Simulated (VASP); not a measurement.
# AlN: direct quasiparticle gap against bands in the sums, fitted and tested on a withheld row

System: AlN, 1 Al and 1 N in the cell, space group F-43m. Cell as run: a = 3.089, b = 3.089, c = 3.089 Å, angles 60.0, 60.0, 60.0°, 2 atoms. From the study “Quasiparticle energies of AlN in VASP”.

Method: GW series: G0W0 on PBE; plane waves and PAW (VASP 6.6.1). On a mesh this coarse the value is a test of cost more than a converged gap.

G0W0 on a 4x4x4 mesh.

The table, with one value held back:

| bands in the sums | direct quasiparticle gap (eV) |
| --- | --- |
| 24 | 5.6320 |
| 32 | 5.6802 |
| 48 | 5.7199 |
| 56 | ? |
| 72 | 5.7665 |
| 96 | 5.7914 |
| 112 | 5.8030 |
| 136 | 5.8108 |

Fit the rows given and predict the direct quasiparticle gap at bands in the sums = 56.

**Law.** At a fixed response cutoff the sums over empty bands converge roughly as one over their number, once it is large; rows under a third of the largest count are left out. In symbols, E_g = c0 + c1 w, w = 100/N, with direct quasiparticle gap in eV.

**Fit.** Least squares on 5 rows: the means are 1.22841 for w and 5.77832 for the value; the sums about the means are Sxx = 1.14722 and Sxy = -0.0785797. So c1 = Sxy/Sxx = -0.068496 and c0 = 5.77832 − c1 × 1.22841 = 5.86246.

| bands in the sums | w | computed | fit | computed − fit |
| --- | --- | --- | --- | --- |
| 48 | 2.0833 | 5.7199 | 5.71976 | 0.00014 |
| 72 | 1.3889 | 5.7665 | 5.76733 | -0.00083 |
| 96 | 1.0417 | 5.7914 | 5.79111 | 0.00029 |
| 112 | 0.89286 | 5.8030 | 5.80130 | 0.00170 |
| 136 | 0.73529 | 5.8108 | 5.81210 | -0.00130 |

The intercept, 5.862 eV, estimates the limit in bands at this cutoff alone.

**Prediction.** At bands in the sums = 56, w = 1.7857, so the law predicts 5.74015 eV. The computed value is 5.7353 eV, 0.00485 below the prediction (0.1 % of it). The row lies between fitted rows, so this is an interpolation. The miss is 4.7 times the rms residual of the fit, 0.00103.

So the prediction fails: the law follows the fitted rows but not this one.

Wall times in the study that this comes from, which may hold more runs than are used here (VASP, PBE, AlN, 2 atoms, k-mesh 4×4×4, cutoff 450 eV), all on 8 MPI ranks of AMD EPYC 7R43 (Zen 3), shared host:

| run | bands | screening cutoff | runs | wall time |
| --- | --- | --- | --- | --- |
| SCF and bands | – | – | 1 | 4.8 s |
| empty bands | – | – | 8 | 1.8 to 2.2 s each |
| G0W0 | 24 | 200 eV | 1 | 5.8 s |
| G0W0 | 32 | 200 eV | 1 | 7.8 s |
| G0W0 | 48 | 200 eV | 1 | 11 s |
| G0W0 | 56 | 200 eV | 1 | 7.2 s |
| G0W0 | 72 | 200 eV | 1 | 9 s |
| G0W0 | 96 | 200 eV | 1 | 12 s |
| G0W0 | 112 | 200 eV | 1 | 13 s |
| G0W0 | 136 | 200 eV | 1 | 15 s |

Each time is that of one step. Some steps read the files of earlier runs, which need not all be listed here.

[Hosts, paths, dates, database ids (printed as entryN), source tags and the programs' standing remarks are cut or masked in the printed files.]

[Pressures printed for these runs are not shown converged in the cutoff: they can be off by several GPa and have the wrong sign.]

[In band tables of VASP the shares of atoms and orbitals are scaled to a sum of 1 inside the atoms' spheres.]
